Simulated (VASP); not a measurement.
# FeB2 (P6/mmm) in VASP: further runs

FeB2 is run at these levels: PBEsol; tasks: relaxation of cell and atoms, single point.

All numbers are computed with VASP 6.6.1; they aren't measurements. Logs are shortened: lines on timing, memory, paths and dates and some standing lists are left out, and cuts for length are marked.

**1. The cell of the first run**

Symmetry: P6/mmm, No. 191, hexagonal system. The conventional cell has a = 3.028 Å, b = 3.028 Å, c = 2.659 Å, α = 90.00°, β = 90.00°, γ = 120.00°. Fe (site symmetry 6/mmm) has 12 B at 2.20 Å and 2 Fe at 2.66 Å within 2.9 Å. B (site symmetry -6m2) has 3 B at 1.75 Å and 6 Fe at 2.20 Å within 2.3 Å.

**2. Relaxation of cell and atoms, PBEsol, collinear spin, ferromagnetic start**

Contents of INCAR:

```
SYSTEM = FeB2
  PREC = Accurate
  ENCUT = 600
  EDIFF = 1E-6
  ISMEAR = 0
  SIGMA = 0.1
  LREAL = .False.
  LASPH = .True.
  NELM = 150
  ALGO = Normal
  ISIF = 3
  LWAVE = .False.
  LCHARG = .False.
  ISPIN = 2
  MAGMOM = 0.73 0 0
  LORBIT = 11
  LMAXMIX = 4
  GGA = PS
  IBRION = 2
  NSW = 100
  EDIFFG = -0.005
```

Contents of KPOINTS:

```
regular mesh
0
Gamma
  15 15 16
  0 0 0
```

Contents of POSCAR:

```
FeB2
1.0
    3.0283997189      0.0000000000      0.0000000000
   -1.5141998595      2.6226710894      0.0000000000
    0.0000000000      0.0000000000      2.6591263910
Fe B
1 2
Direct
    0.0000000000      0.0000000000      0.0000000000
    0.3333333333      0.6666666667      0.5000000000
    0.6666666667      0.3333333333      0.5000000000
```

Potentials or basis: VASP PAW PBE potentials, release 64 (Fe, B).

On the command line:

```sh
$ cat potpaw_PBE.64/Fe/POTCAR potpaw_PBE.64/B/POTCAR > POTCAR
$ mpirun -np 1 vasp_std > vasp.out
```

OUTCAR:

```text
SYSTEM = FeB2
   PREC = Accurate
   ENCUT = 600
   EDIFF = 1E-6
   ISMEAR = 0
   LREAL = .False.
   LASPH = .True.
   NELM = 150
   ISIF = 3
   ISPIN = 2
   LORBIT = 11
   GGA = PS
   IBRION = 2
   NSW = 100
   EDIFFG = -0.005

 ion  position               nearest neighbor table
   1  0.000  0.000  0.000-   2 2.20   3 2.20   2 2.20   3 2.20   3 2.20   3 2.20   2 2.20   2 2.20
                             3 2.20   3 2.20   2 2.20   2 2.20
   2  0.333  0.667  0.500-   3 1.75   3 1.75   3 1.75   1 2.20   1 2.20   1 2.20   1 2.20   1 2.20
                             1 2.20
   3  0.667  0.333  0.500-   2 1.75   2 1.75   2 1.75   1 2.20   1 2.20   1 2.20   1 2.20   1 2.20
                             1 2.20

  LATTYP: Found a hexagonal cell.
 ALAT       =     3.0283997189
 C/A-ratio  =     0.8780632142

  Lattice vectors:

 A1 = (   3.0283997189,   0.0000000000,   0.0000000000)
 A2 = (  -1.5141998595,   2.6226710894,   0.0000000000)
 A3 = (   0.0000000000,   0.0000000000,   2.6591263910)

Analysis of symmetry for initial positions (statically):
=====================================================================
 Subroutine PRICEL returns:
 Original cell was already a primitive cell.

 Routine SETGRP: Setting up the symmetry group for a
 hexagonal supercell.

 Subroutine GETGRP returns: Found 24 space group operations
 (whereof 24 operations were pure point group operations)
 out of a pool of 24 trial point group operations.

The static configuration has the point symmetry D_6h.

Analysis of symmetry for dynamics (positions and initial velocities):
=====================================================================
 Subroutine PRICEL returns:
 Original cell was already a primitive cell.

 Routine SETGRP: Setting up the symmetry group for a
 hexagonal supercell.

 Subroutine GETGRP returns: Found 24 space group operations
 (whereof 24 operations were pure point group operations)
 out of a pool of 24 trial point group operations.

The dynamic configuration has the point symmetry D_6h.

Analysis of structural, dynamic, and magnetic symmetry:
=====================================================================
 Subroutine PRICEL returns:
 Original cell was already a primitive cell.

 Routine SETGRP: Setting up the symmetry group for a
 hexagonal supercell.

 Subroutine GETGRP returns: Found 24 space group operations
 (whereof 24 operations were pure point group operations)
 out of a pool of 24 trial point group operations.

The overall configuration has the point symmetry D_6h.

[... 145 lines left out ...]
  ext. energy  EPLUGINS =         0.00000000
  ---------------------------------------------------
  free energy    TOTEN  =       -23.37674665 eV

  energy without entropy =      -23.36704813  energy(sigma->0) =      -23.37189739

------------------------ aborting loop because EDIFF is reached ----------------------------------------

  FORCE on cell =-STRESS in cart. coord.  units (eV):
  Direction    XX          YY          ZZ          XY          YZ          ZX
  --------------------------------------------------------------------------------------
  -------------------------------------------------------------------------------------
  Total        0.1241695      0.1241695      0.0331071     -0.0000000     -0.0000000      0.0000000
  in kB        9.4195339      9.4195339      2.5115150     -0.0000000     -0.0000000      0.0000000
  external PRESSURE =       7.1168609 kB  Pullay stress =       0.0000000 kB
[... 92 lines left out ...]
  FREE ENERGIE OF THE ION-ELECTRON SYSTEM (eV)
  ---------------------------------------------------
  free  energy   TOTEN  =       -23.3768800610 eV

  energy  without entropy=      -23.3671882781  energy(sigma->0) =      -23.37203417

[... ionic steps 4 to 10 ...]

--------------------------------------- Ionic step       11  -------------------------------------------

 number of electron      14.0000003 magnetization       0.6150502

------------------------ aborting loop because EDIFF is reached ----------------------------------------
[... 69 lines left out ...]
--------------------------------------- Ionic step       13  -------------------------------------------

 number of electron      14.0000003 magnetization       0.6127780

 Free energy of the ion-electron system (eV)
  ---------------------------------------------------
  ext. energy  EPLUGINS =         0.00000000
  ---------------------------------------------------
  free energy    TOTEN  =       -23.37691554 eV

  energy without entropy =      -23.36737860  energy(sigma->0) =      -23.37214707

 E-fermi :   9.0609     XC(G=0): -13.5748

 val. band max:        9.0605227660   @ k =   0.3333   0.2667   0.2500
 cond. band min:       9.0629154534   @ k =   0.2667   0.0000   0.0625
 fundamental gap:      0.0023926874
 Fermi energy:         9.0609312426

 spin component 1

 k-point     1 :       0.0000    0.0000    0.0000
  band No.  band energies     occupation
      1      -6.6264      1.00000
      2       3.8825      1.00000
      3       3.8825      1.00000
      4       4.8948      1.00000
      5       7.7551      1.00000
      6       7.7551      1.00000
      7       8.6228      1.00000
      8      11.3338      0.00000
      9      11.3338      0.00000
     10      12.7447      0.00000
     11      12.7447      0.00000
[... 310 lines left out ...]
  band No.  band energies     occupation
      1      -2.0396      1.00000
      2      -1.8164      1.00000
      3       1.2098      1.00000
      4       6.0170      1.00000
      5       6.3404      1.00000
      6       7.0155      1.00000
      7       7.7500      1.00000
      8       7.8977      1.00000
      9      14.9595      0.00000
     10      15.0077      0.00000
     11      16.8372      0.00000

 [... further k-points ...]

 spin component 2

 k-point     1 :       0.0000    0.0000    0.0000
  band No.  band energies     occupation
      1      -6.5782      1.00000
      2       4.0867      1.00000
      3       4.0867      1.00000
      4       5.6195      1.00000
      5       8.1738      1.00000
      6       8.1738      1.00000
      7       8.6583      1.00000
      8      11.6833      0.00000
      9      11.6833      0.00000
     10      12.8020      0.00000
     11      12.8020      0.00000
[... 352 lines left out ...]
  FREE ENERGIE OF THE ION-ELECTRON SYSTEM (eV)
  ---------------------------------------------------
  free  energy   TOTEN  =       -23.3769155405 eV

  energy  without entropy=      -23.3673785957  energy(sigma->0) =      -23.37214707

 reached required accuracy - stopping structural energy minimisation

 total charge

# of ion       s       p       d       tot
------------------------------------------
    1        0.416   0.678   6.677   7.771
    2        0.663   1.304   0.000   1.967
    3        0.663   1.304   0.000   1.967
--------------------------------------------------
tot          1.742   3.287   6.677  11.705

 magnetization (x)

# of ion       s       p       d       tot
------------------------------------------
    1        0.004   0.011   0.570   0.585
    2       -0.000   0.009   0.000   0.009
    3       -0.000   0.009   0.000   0.009
--------------------------------------------------
tot          0.004   0.030   0.570   0.604
```

OSZICAR:

```text
N       E                     dE             d eps       ncg     rms          rms(c)
DAV:   1     0.615547330756E+02    0.61555E+02   -0.74356E+03 10852   0.157E+03
DAV:   2    -0.230893541079E+02   -0.84644E+02   -0.78369E+02 10775   0.270E+02
[... 78 lines left out ...]
       N       E                     dE             d eps       ncg     rms          rms(c)
DAV:   1    -0.233769825375E+02   -0.82176E-04   -0.36991E-03 10938   0.607E-01    0.641E-02
DAV:   2    -0.233769678026E+02    0.14735E-04   -0.47579E-04 15748   0.429E-01    0.675E-02
DAV:   3    -0.233769233740E+02    0.44429E-04   -0.21011E-04 13312   0.321E-01    0.210E-02
DAV:   4    -0.233769156700E+02    0.77040E-05   -0.18437E-05 14574   0.521E-02    0.622E-03
DAV:   5    -0.233769155405E+02    0.12954E-06   -0.60429E-07  5604   0.125E-02
  13 F= -.23376916E+02 E0= -.23372147E+02  d E =-.322844E-04  mag=     0.6131
```

Wall time 3 min (1 thread of Intel Xeon 6975P-C (Granite Rapids), shared host); peak memory 0.25 GiB.

Results:

```yaml
Free_energy: -23.3769 eV
Relaxed_volume: 7.05 Å³/atom
Relaxed_cell: a = 3.033 Å, b = 3.033 Å, c = 2.655 Å, α = 90.00°, β = 90.00°, γ = 120.00°
Space_group_after_relaxing_to_0.1_Å: P6/mmm (No. 191)
Energy_gained_by_relaxing: 0.1 meV/atom
Ionic_steps: 13
Pressure_after_relaxing: 0.0 GPa
Net_moment: 0.61 μB per cell
Site_moments: Fe +0.58; B +0.01 μB
Valence_electrons_inside_the_program's_atomic_spheres: Fe 7.77; B 1.97
```

Step by step:
```tsv
step	energy change (eV)	largest force (eV/Å)	pressure (GPa)	volume (Å³)
1	0.0000	0.0000	0.71	21.12
2	0.0000	0.0000	-0.85	21.22
3	-0.0001	0.0000	-0.12	21.17
4	-0.0001	0.0000	-0.04	21.17
5	-0.0001	0.0000	-0.38	21.17
6	-0.0001	0.0000	0.56	21.12
7	-0.0001	0.0000	0.18	21.16
8	-0.0001	0.0000	0.09	21.16
9	-0.0001	0.0000	-0.08	21.16
10	-0.0001	0.0000	0.18	21.16
11	-0.0001	0.0000	0.02	21.16
12	-0.0002	0.0000	0.06	21.16
13	-0.0002	0.0000	0.01	21.16
```

Final structure:
```
Fe B
1.0
     3.03317    0.00000    0.00000
    -1.51658    2.62680    0.00000
     0.00000    0.00000    2.65518
Fe B
1 2
Direct
  0.00000 0.00000 0.00000
  0.33333 0.66667 0.50000
  0.66667 0.33333 0.50000
```

Caveat: the PAW data sets were made with another functional, which shifts forces and pressure a little; a cell with one magnetic atom can't hold antiferromagnetic order, which such compounds often take.

**3. Single point, PBEsol, collinear spin, ferromagnetic start**

This run uses another cell than the first one, of 8.12 Å³/atom.

Contents of INCAR:

```
ALGO     = Normal         # electronic algorithm
EDIFF    = 1E-6           # SCF threshold, eV
ENCUT    = 520            # plane-wave cutoff, eV
GGA      = PS             # functional
ISIF     = 2              # what is computed and relaxed
ISMEAR   = 0              # smearing method
ISPIN    = 2              # spin polarisation
LASPH    = True           # aspherical terms in the spheres
LCHARG   = False          # write CHGCAR
LMAXMIX  = 4              # l up to which the mixer works
LORBIT   = 11             # projections on sites
LREAL    = False          # projectors in reciprocal space
LWAVE    = False          # write WAVECAR
MAGMOM   = 4 0 0          # initial moments
NBANDS   = 18             # bands
NELM     = 150            # most SCF steps
PREC     = Accurate       # precision mode
SIGMA    = 0.1            # smearing width, eV
```

Contents of KPOINTS:

```
k-points
0
Gamma
  6 6 6
```

Contents of POSCAR:

```
FeB2
1.0
    3.0450011455      0.0000000000      0.0000000000
   -1.5225005728      2.6370483466      0.0000000000
    0.0000000000      0.0000000000      3.0350000000
Fe B
1 2
Direct
    0.0000000000      0.0000000000      0.0000000000
    0.3333333333      0.6666666667      0.5000000000
    0.6666666667      0.3333333333      0.5000000000
```

Potentials or basis: VASP PAW PBE potentials, release 64 (Fe, B).

On the command line:

```sh
$ cat potpaw_PBE.64/Fe/POTCAR potpaw_PBE.64/B/POTCAR > POTCAR
$ mpirun -np 1 vasp_std > vasp.out
```

Wall time 14 s (1 thread of Intel Xeon 6975P-C (Granite Rapids), shared host); peak memory 0.16 GiB.

The run converged. Its results:

```yaml
Free_energy: -23.0758 eV
Pressure: -17.9 GPa
Net_moment: 2.24 μB per cell
Site_moments: Fe +2.08; B +0.07 μB
Valence_electrons_inside_the_program's_atomic_spheres: Fe 7.23; B 1.92
```

Stress tensor (GPa, compression positive):
```
-18.22   0.00   0.00
  0.00 -18.22   0.00
  0.00   0.00 -17.31
```

Levels at points of the mesh, in eV from the Fermi level:
Spin up:
```tsv
k point	band 5	band 6	band 7	band 8	band 9	band 10	band 11	band 12
(0.00, 0.00, 0.00)	-2.32	-2.32	-2.26	1.01	1.01	4.67	4.67	6.81
(0.50, 0.00, 0.00)	-4.02	-2.52	-1.98	-1.63	3.74	4.18	5.55	7.57
(0.00, 0.00, 0.50)	-2.97	-2.97	-2.19	-0.74	-0.74	6.50	8.13	8.13
(0.50, 0.00, 0.50)	-4.67	-2.12	-1.89	-0.05	0.78	1.20	4.99	9.02
```
Spin down:
```csv
k point,band 3,band 4,band 5,band 6,band 7,band 8,band 9,band 10
"(0.00, 0.00, 0.00)",-3.23,-2.57,-2.20,-0.49,-0.49,2.25,2.25,4.91
"(0.50, 0.00, 0.00)",-3.77,-3.22,-2.83,-0.74,0.13,0.58,3.77,5.01
"(0.00, 0.00, 0.50)",-1.83,-1.83,-1.08,-1.08,-0.48,-0.48,0.17,6.40
"(0.50, 0.00, 0.50)",-4.93,-4.62,-4.38,0.26,0.38,1.70,2.19,2.56
```

Caveat: the k points lie up to 0.40 Å⁻¹ apart, too coarse for converged energies and pressures of a metal; the PAW data sets were made with another functional, which shifts forces and pressure a little; a cell with one magnetic atom can't hold antiferromagnetic order, which such compounds often take.
